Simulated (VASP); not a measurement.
# BaIrO3 (Pm-3m) in VASP: further runs

BaIrO3 is run at these levels: r2SCAN; tasks: single point.

Everything below comes from runs of VASP 6.6.1. Logs are shortened: lines on timing, memory, paths and dates and some standing lists are left out, and cuts for length are marked.

## 1. The cell of the first run

The structure is cubic, space group Pm-3m (No. 221). The conventional cell has a = 4.101 Å, b = 4.101 Å, c = 4.101 Å, α = 90.00°, β = 90.00°, γ = 90.00°. Ir (site symmetry m-3m) has 6 O at 2.05 Å within 2.7 Å. Within 3.8 Å of Ba (site symmetry m-3m) lie 12 O at 2.90 Å and 8 Ir at 3.55 Å. O (site symmetry 4/mmm) has 2 Ir at 2.05 Å within 2.7 Å.

## 2. Single point, r2SCAN, collinear spin

The input, POSCAR:

```
BaIrO3
1.0
    4.1009000000      0.0000000000      0.0000000000
    0.0000000000      4.1009000000      0.0000000000
    0.0000000000      0.0000000000      4.1009000000
Ir Ba O
1 1 3
Direct
    0.0000000000      0.0000000000      0.0000000000
    0.5000000000      0.5000000000      0.5000000000
    0.5000000000      0.0000000000      0.0000000000
    0.0000000000      0.5000000000      0.0000000000
    0.0000000000      0.0000000000      0.5000000000
```

The input, INCAR.step1:

```
ALGO = Normal
EDIFF = 1E-4
ENCUT = 520
GGA = PE
ISMEAR = -1
ISPIN = 2
LASPH = T
LCHARG = F
LMAXMIX = 4
LREAL = F
LWAVE = T
MAGMOM = 0.88 0 0 0 0
NBANDS = 30
NELM = 150
NUPDOWN = 0.88
PREC = Accurate
SIGMA = 0.03
```

The input, INCAR.step2:

```
ALGO = Normal
EDIFF = 1E-6
ENCUT = 520
ISIF = 2
ISMEAR = -1
ISPIN = 2
ISTART = 1
LASPH = T
LCHARG = F
LMAXMIX = 4
LMIXTAU = T
LORBIT = 11
LREAL = F
LWAVE = F
MAGMOM = 0.88 0 0 0 0
METAGGA = R2SCAN
NBANDS = 30
NELM = 150
NUPDOWN = 0.88
PREC = Accurate
SIGMA = 0.03
```

The input, KPOINTS:

```
k-points
0
Gamma
  5 5 5
```

Potentials or basis: VASP PAW PBE potentials, release 64 (Ir, Ba_sv, O).

Command:

```sh
> cat potpaw_PBE.64/Ir/POTCAR potpaw_PBE.64/Ba_sv/POTCAR potpaw_PBE.64/O/POTCAR > POTCAR
> cp INCAR.step1 INCAR
> mpirun -np 1 vasp_std > vasp.out
> cp INCAR.step2 INCAR
> mpirun -np 1 vasp_std > vasp.out
```

OUTCAR:

```text
EDIFF = 1E-6
   ENCUT = 520
   ISIF = 2
   ISMEAR = -1
   ISPIN = 2
   ISTART = 1
   LASPH = T
   LORBIT = 11
   LREAL = F
   METAGGA = R2SCAN
   NELM = 150
   NUPDOWN = 0.88
   PREC = Accurate

 ion  position               nearest neighbor table
   1  0.000  0.000  0.000-   3 2.05   4 2.05   5 2.05   5 2.05   4 2.05   3 2.05   2 3.55   2 3.55
                             2 3.55   2 3.55   2 3.55   2 3.55   2 3.55   2 3.55
   2  0.500  0.500  0.500-   3 2.90   4 2.90   5 2.90   3 2.90   4 2.90   3 2.90   5 2.90   3 2.90
                             4 2.90   5 2.90   4 2.90   5 2.90   1 3.55   1 3.55   1 3.55   1 3.55
   3  0.500  0.000  0.000-   1 2.05   1 2.05   2 2.90   2 2.90   2 2.90   2 2.90
   4  0.000  0.500  0.000-   1 2.05   1 2.05   2 2.90   2 2.90   2 2.90   2 2.90
   5  0.000  0.000  0.500-   1 2.05   1 2.05   2 2.90   2 2.90   2 2.90   2 2.90

  LATTYP: Found a simple cubic cell.
 ALAT       =     4.1009000000

  Lattice vectors:

 A1 = (   4.1009000000,   0.0000000000,   0.0000000000)
 A2 = (   0.0000000000,   4.1009000000,   0.0000000000)
 A3 = (   0.0000000000,   0.0000000000,   4.1009000000)

Analysis of symmetry for initial positions (statically):
=====================================================================
 Subroutine PRICEL returns:
 Original cell was already a primitive cell.

 Routine SETGRP: Setting up the symmetry group for a
 simple cubic supercell.

 Subroutine GETGRP returns: Found 48 space group operations
 (whereof 48 operations were pure point group operations)
 out of a pool of 48 trial point group operations.

The static configuration has the point symmetry O_h .

Analysis of symmetry for dynamics (positions and initial velocities):
=====================================================================
 Subroutine PRICEL returns:
 Original cell was already a primitive cell.

 Routine SETGRP: Setting up the symmetry group for a
 simple cubic supercell.

 Subroutine GETGRP returns: Found 48 space group operations
 (whereof 48 operations were pure point group operations)
 out of a pool of 48 trial point group operations.

The dynamic configuration has the point symmetry O_h .

Analysis of structural, dynamic, and magnetic symmetry:
=====================================================================
 Subroutine PRICEL returns:
 Original cell was already a primitive cell.

 Routine SETGRP: Setting up the symmetry group for a
 simple cubic supercell.

 Subroutine GETGRP returns: Found 48 space group operations
 (whereof 48 operations were pure point group operations)
[... 122 lines left out ...]
   LEPSILON=     F    determine dielectric tensor
   LRPA    =     F    only Hartree local field effects (RPA)
 spin polarized calculation
  energy-cutoff  :      520.00
  volume of cell :       68.97
 maximum number of plane-waves:      1875
   NGX = 15   NGY = 15   NGZ = 15

 number of electron      36.9999984 magnetization       0.8800000

 Free energy of the ion-electron system (eV)
  ---------------------------------------------------
  ext. energy  EPLUGINS =         0.00000000
  ---------------------------------------------------
  free energy    TOTEN  =      -105.00048336 eV

  energy without entropy =     -104.98798850  energy(sigma->0) =     -104.99423593

 E-fermi :   4.4483     XC(G=0): -11.8979

 val. band max:        4.3962692863   @ k =   0.4000   0.2000   0.2000
 cond. band min:       4.4836736378   @ k =   0.4000   0.4000   0.4000
 fundamental gap:      0.0874043516
 Fermi energy:         4.4396907657

 spin component 1

 k-point     1 :       0.0000    0.0000    0.0000
  band No.  band energies     occupation
      1     -22.8144      1.00000
      2     -15.6548      1.00000
      3     -14.9659      1.00000
      4     -14.9658      1.00000
      5      -7.5495      1.00000
      6      -7.5495      1.00000
[... 319 lines left out ...]
     29      17.6138      0.00000
     30      18.3892      0.00000
 Fermi energy:         4.4482953811

 spin component 2

 k-point     1 :       0.0000    0.0000    0.0000
  band No.  band energies     occupation
      1     -22.8062      1.00000
      2     -15.4754      1.00000
      3     -14.7663      1.00000
      4     -14.7663      1.00000
      5      -7.5383      1.00000
      6      -7.5383      1.00000
[... 319 lines left out ...]
     29      17.7210      0.00000
     30      18.4843      0.00000

------------------------ aborting loop because EDIFF is reached ----------------------------------------

  FORCE on cell =-STRESS in cart. coord.  units (eV):
  Direction    XX          YY          ZZ          XY          YZ          ZX
  --------------------------------------------------------------------------------------
  -------------------------------------------------------------------------------------
  Total       -2.3312593     -2.3312593     -2.3312593      0.0000000      0.0000000     -0.0000000
  in kB      -54.1581252    -54.1581252    -54.1581252      0.0000000      0.0000000     -0.0000000
  external PRESSURE =     -54.1581252 kB  Pullay stress =       0.0000000 kB

 VOLUME and BASIS-vectors are now :
 -----------------------------------------------------------------------------
  energy-cutoff  :      520.00
  volume of cell :       68.97
      direct lattice vectors                 reciprocal lattice vectors
     4.100900000  0.000000000  0.000000000     0.243848911  0.000000000  0.000000000
     0.000000000  4.100900000  0.000000000     0.000000000  0.243848911  0.000000000
     0.000000000  0.000000000  4.100900000     0.000000000  0.000000000  0.243848911

 POSITION                                       TOTAL-FORCE (eV/Angst)
 -----------------------------------------------------------------------------------
      0.00000      0.00000      0.00000         0.000000      0.000000      0.000000
      2.05045      2.05045      2.05045         0.000000      0.000000      0.000000
      2.05045      0.00000      0.00000         0.000000      0.000000      0.000000
      0.00000      2.05045      0.00000         0.000000      0.000000      0.000000
      0.00000      0.00000      2.05045         0.000000      0.000000      0.000000
 -----------------------------------------------------------------------------------
    total drift:                                0.000000     -0.000000      0.000000

  FREE ENERGIE OF THE ION-ELECTRON SYSTEM (eV)
  ---------------------------------------------------
  free  energy   TOTEN  =      -105.0004833588 eV

  energy  without entropy=     -104.9879885010  energy(sigma->0) =     -104.99423593

 total charge

# of ion       s       p       d       tot
------------------------------------------
    1        0.522   0.691   6.719   7.932
    2        2.011   5.648   0.258   7.917
    3        1.556   3.449   0.000   5.005
    4        1.556   3.449   0.000   5.005
    5        1.556   3.449   0.000   5.005
--------------------------------------------------
tot          7.202  16.686   6.977  30.865

 magnetization (x)

# of ion       s       p       d       tot
------------------------------------------
    1        0.003  -0.002   0.528   0.529
    2        0.001   0.004   0.001   0.006
    3        0.002   0.095   0.000   0.097
    4        0.002   0.095   0.000   0.097
    5        0.002   0.095   0.000   0.097
--------------------------------------------------
tot          0.010   0.287   0.529   0.827
```

It took 2.9 min on 1 thread of Intel Xeon 8259CL, shared host; peak memory 0.22 GiB.

Results:

| Item | Value |
| --- | --- |
| Free energy | -105.0005 eV |
| Pressure | -5.4 GPa |
| Net moment | 0.88 μB per cell |
| Site moments | Ir +0.53; Ba +0.01; O +0.10 μB |
| Valence electrons inside the program's atomic spheres | Ir 7.93; Ba 7.92; O 5.00 |

Caveat: the cell stands under tension; the PAW data sets were made with another functional, which shifts forces and pressure a little; spin-orbit coupling is left out, which moves the levels of the heavy elements; the total moment is fixed, so each spin has its own Fermi level and the state may be an excited one.

## 3. Single point, r2SCAN, collinear spin

POSCAR is that of step 2.

The input, INCAR.step1:

```
SYSTEM = BaIrO3
  PREC = Accurate
  ENCUT = 520
  ISMEAR = -1
  SIGMA = 0.03
  LREAL = .FALSE.
  LASPH = .TRUE.
  NELM = 150
  ISPIN = 2
  MAGMOM = 1.47 0 0 0 0
  NUPDOWN = 1.47
  LMAXMIX = 4
  NBANDS = 30
  GGA = PE
  ALGO = Normal
  EDIFF = 1E-4
  LWAVE = .TRUE.
  LCHARG = .FALSE.
```

The input, INCAR.step2:

```
SYSTEM = BaIrO3
  PREC = Accurate
  ENCUT = 520
  EDIFF = 1E-6
  ISMEAR = -1
  SIGMA = 0.03
  LREAL = .FALSE.
  LASPH = .TRUE.
  NELM = 150
  ALGO = Normal
  ISIF = 2
  LWAVE = .FALSE.
  LCHARG = .FALSE.
  ISPIN = 2
  MAGMOM = 1.47 0 0 0 0
  LORBIT = 11
  NUPDOWN = 1.47
  LMAXMIX = 4
  METAGGA = R2SCAN
  LMIXTAU = .TRUE.
  NBANDS = 30
  ISTART = 1
```

The input, KPOINTS:

```
Automatic mesh
0
G
  5 5 5
  0 0 0
```

Potentials or basis: VASP PAW PBE potentials, release 64 (Ir, Ba_sv, O).

Command:

```sh
> cat potpaw_PBE.64/Ir/POTCAR potpaw_PBE.64/Ba_sv/POTCAR potpaw_PBE.64/O/POTCAR > POTCAR
> cp INCAR.step1 INCAR
> mpirun -np 1 vasp_std > vasp.out
> cp INCAR.step2 INCAR
> mpirun -np 1 vasp_std > vasp.out
```

OUTCAR:

```text
SYSTEM = BaIrO3
   PREC = Accurate
   ENCUT = 520
   EDIFF = 1E-6
   ISMEAR = -1
   LREAL = .FALSE.
   LASPH = .TRUE.
   NELM = 150
   ISIF = 2
   ISPIN = 2
   LORBIT = 11
   NUPDOWN = 1.47
   METAGGA = R2SCAN
   ISTART = 1

 ion  position               nearest neighbor table
   1  0.000  0.000  0.000-   3 2.05   4 2.05   5 2.05   5 2.05   4 2.05   3 2.05   2 3.55   2 3.55
                             2 3.55   2 3.55   2 3.55   2 3.55   2 3.55   2 3.55
   2  0.500  0.500  0.500-   3 2.90   4 2.90   5 2.90   3 2.90   4 2.90   3 2.90   5 2.90   3 2.90
                             4 2.90   5 2.90   4 2.90   5 2.90   1 3.55   1 3.55   1 3.55   1 3.55
   3  0.500  0.000  0.000-   1 2.05   1 2.05   2 2.90   2 2.90   2 2.90   2 2.90
   4  0.000  0.500  0.000-   1 2.05   1 2.05   2 2.90   2 2.90   2 2.90   2 2.90
   5  0.000  0.000  0.500-   1 2.05   1 2.05   2 2.90   2 2.90   2 2.90   2 2.90

  LATTYP: Found a simple cubic cell.
 ALAT       =     4.1009000000

  Lattice vectors:

 A1 = (   4.1009000000,   0.0000000000,   0.0000000000)
[... 858 lines left out ...]
  -------------------------------------------------------------------------------------
  Total       -1.7419698     -1.7419698     -1.7419698     -0.0000000     -0.0000000      0.0000000
  in kB      -40.4681795    -40.4681795    -40.4681795     -0.0000000     -0.0000000      0.0000000
  external PRESSURE =     -40.4681795 kB  Pullay stress =       0.0000000 kB

 VOLUME and BASIS-vectors are now :
 -----------------------------------------------------------------------------
  energy-cutoff  :      520.00
  volume of cell :       68.97
      direct lattice vectors                 reciprocal lattice vectors
     4.100900000  0.000000000  0.000000000     0.243848911  0.000000000  0.000000000
     0.000000000  4.100900000  0.000000000     0.000000000  0.243848911  0.000000000
     0.000000000  0.000000000  4.100900000     0.000000000  0.000000000  0.243848911

 POSITION                                       TOTAL-FORCE (eV/Angst)
 -----------------------------------------------------------------------------------
      0.00000      0.00000      0.00000         0.000000      0.000000      0.000000
      2.05045      2.05045      2.05045         0.000000      0.000000      0.000000
      2.05045      0.00000      0.00000         0.000000      0.000000      0.000000
      0.00000      2.05045      0.00000         0.000000      0.000000      0.000000
      0.00000      0.00000      2.05045         0.000000      0.000000      0.000000
 -----------------------------------------------------------------------------------
    total drift:                                0.000000     -0.000000      0.000000

  FREE ENERGIE OF THE ION-ELECTRON SYSTEM (eV)
  ---------------------------------------------------
  free  energy   TOTEN  =      -104.9943837627 eV

  energy  without entropy=     -104.9766936727  energy(sigma->0) =     -104.98553872

 total charge

# of ion       s       p       d       tot
------------------------------------------
    1        0.527   0.691   6.720   7.938
    2        2.011   5.651   0.256   7.918
    3        1.559   3.445   0.000   5.004
    4        1.559   3.445   0.000   5.004
    5        1.559   3.445   0.000   5.004
--------------------------------------------------
tot          7.214  16.678   6.976  30.869

 magnetization (x)

# of ion       s       p       d       tot
------------------------------------------
    1        0.011  -0.002   0.924   0.933
    2        0.001   0.006  -0.001   0.006
    3        0.006   0.144   0.000   0.151
    4        0.006   0.144   0.000   0.151
    5        0.006   0.144   0.000   0.151
--------------------------------------------------
tot          0.031   0.437   0.924   1.391
```

OSZICAR.step1:

```text
N       E                     dE             d eps       ncg     rms          rms(c)
DAV:   1     0.273969515346E+03    0.27397E+03   -0.17926E+04  1200   0.116E+03
DAV:   2    -0.193424301393E+02   -0.29331E+03   -0.27494E+03  1308   0.294E+02
DAV:   3    -0.397256309304E+02   -0.20383E+02   -0.19905E+02  1516   0.866E+01
DAV:   4    -0.403279394178E+02   -0.60231E+00   -0.60003E+00  1738   0.129E+01
DAV:   5    -0.403343463585E+02   -0.64069E-02   -0.64064E-02  1452   0.108E+00    0.326E+01
DAV:   6    -0.337336590936E+02    0.66007E+01   -0.25281E+01  1654   0.424E+01    0.226E+01
DAV:   7    -0.329337950629E+02    0.79986E+00   -0.37072E+00  1642   0.199E+01    0.118E+01
DAV:   8    -0.328646308397E+02    0.69164E-01   -0.44683E-01  1528   0.531E+00    0.693E+00
DAV:   9    -0.328748490647E+02   -0.10218E-01   -0.33600E-02  1650   0.153E+00    0.121E+00
DAV:  10    -0.328684389015E+02    0.64102E-02   -0.79693E-03  1468   0.962E-01    0.668E-01
DAV:  11    -0.328658278202E+02    0.26111E-02   -0.33191E-03  1612   0.549E-01    0.350E-01
DAV:  12    -0.328656001405E+02    0.22768E-03   -0.12644E-03  1626   0.299E-01    0.116E-01
DAV:  13    -0.328656481219E+02   -0.47981E-04   -0.14294E-04  1096   0.100E-01
   1 F= -.32865648E+02 E0= -.32855219E+02  d E =-.208580E-01  mag=     1.4700
```

Run time: 3.1 min. Hardware: 1 thread of Intel Xeon 8259CL, shared host; peak memory 0.22 GiB.

What came out:

| Quantity | Value |
| --- | --- |
| Free energy | -104.9944 eV |
| Pressure | -4.0 GPa |
| Net moment | 1.47 μB per cell |
| Site moments | Ir +0.93; Ba +0.01; O +0.15 μB |
| Valence electrons inside the program's atomic spheres | Ir 7.94; Ba 7.92; O 5.00 |

Caveat: the cell stands under tension; the PAW data sets were made with another functional, which shifts forces and pressure a little; spin-orbit coupling is left out, which moves the levels of the heavy elements; the total moment is fixed, so each spin has its own Fermi level and the state may be an excited one.

## 4. Single point, r2SCAN, collinear spin

POSCAR is that of step 3.

The input, INCAR.step1:

```
SYSTEM = BaIrO3
ALGO = Normal
EDIFF = 1E-4
ENCUT = 520
GGA = PE
ISMEAR = -1
ISPIN = 2
LASPH = .True.
LCHARG = .False.
LMAXMIX = 4
LREAL = .False.
LWAVE = .True.
MAGMOM = 0.1 0 0 0 0
NBANDS = 30
NELM = 150
PREC = Accurate
SIGMA = 0.03
```

The input, INCAR.step2:

```
SYSTEM = BaIrO3
ALGO = Normal
EDIFF = 1E-6
ENCUT = 520
ISIF = 2
ISMEAR = -1
ISPIN = 2
ISTART = 1
LASPH = .True.
LCHARG = .True.
LELF = .True.
LMAXMIX = 4
LMIXTAU = .True.
LORBIT = 11
LREAL = .False.
LVHAR = .True.
LWAVE = .False.
MAGMOM = 0.1 0 0 0 0
METAGGA = R2SCAN
NBANDS = 30
NELM = 150
PREC = Accurate
SIGMA = 0.03
```

The input, KPOINTS:

```
k-points
0
Gamma
  5 5 5
  0 0 0
```

Command:

```sh
> cat potpaw_PBE.64/Ir/POTCAR potpaw_PBE.64/Ba_sv/POTCAR potpaw_PBE.64/O/POTCAR > POTCAR
> cp INCAR.step1 INCAR
> mpirun -np 1 vasp_std > vasp.out
> cp INCAR.step2 INCAR
> mpirun -np 1 vasp_std > vasp.out
```

Wall time 3.2 min (1 thread of Intel Xeon 8259CL, shared host); peak memory 0.21 GiB.

Results (log left out):

| Property | Result |
| --- | --- |
| Free energy | -105.0006 eV |
| Pressure | -5.4 GPa |
| Net moment | 0.92 μB per cell |
| Site moments | Ir +0.56; Ba +0.01; O +0.10 μB |
| Valence electrons inside the program's atomic spheres | Ir 7.93; Ba 7.92; O 5.00 |

Levels at points of the mesh, in eV from the Fermi level:
Spin up:
| k point | band 16 | band 17 | band 18 | band 19 | band 20 | band 21 | band 22 | band 23 |
| --- | --- | --- | --- | --- | --- | --- | --- | --- |
| (0.00, 0.00, 0.00) | -3.04 | -2.36 | -2.36 | -2.36 | -0.45 | -0.45 | 3.88 | 3.88 |
Spin down:
| k point | band 16 | band 17 | band 18 | band 19 | band 20 | band 21 | band 22 | band 23 |
| --- | --- | --- | --- | --- | --- | --- | --- | --- |
| (0.00, 0.00, 0.00) | -2.74 | -2.12 | -2.12 | -2.12 | -0.19 | -0.19 | 3.91 | 3.91 |

Caveat: the cell stands under tension; a moment this small can come from the mesh or the smearing; the PAW data sets were made with another functional, which shifts forces and pressure a little; spin-orbit coupling is left out, which moves the levels of the heavy elements.

## 5. Summary

```tsv
fixed moment (μB)	pressure (GPa)	moment (μB)
0.88	-5.4	0.88
1.47	-4.0	1.47
-	-5.4	0.92
```

Alike in all rows: task single point; level r2SCAN; potentials or basis VASP PAW PBE potentials, release 64 (Ir, Ba_sv, O); spin collinear; cell as given; k mesh 5 × 5 × 5; cutoff (eV) 520; smearing fermi-dirac 0.03 eV.

Caveats: the cell stands under tension; the PAW data sets were made with another functional, which shifts forces and pressure a little; spin-orbit coupling is left out, which moves the levels of the heavy elements; the total moment is fixed, so each spin has its own Fermi level and the state may be an excited one (at least some runs); a moment this small can come from the mesh or the smearing (at least some runs).

Total energies depend on the potentials used, so only differences within one code and one set of settings carry meaning.
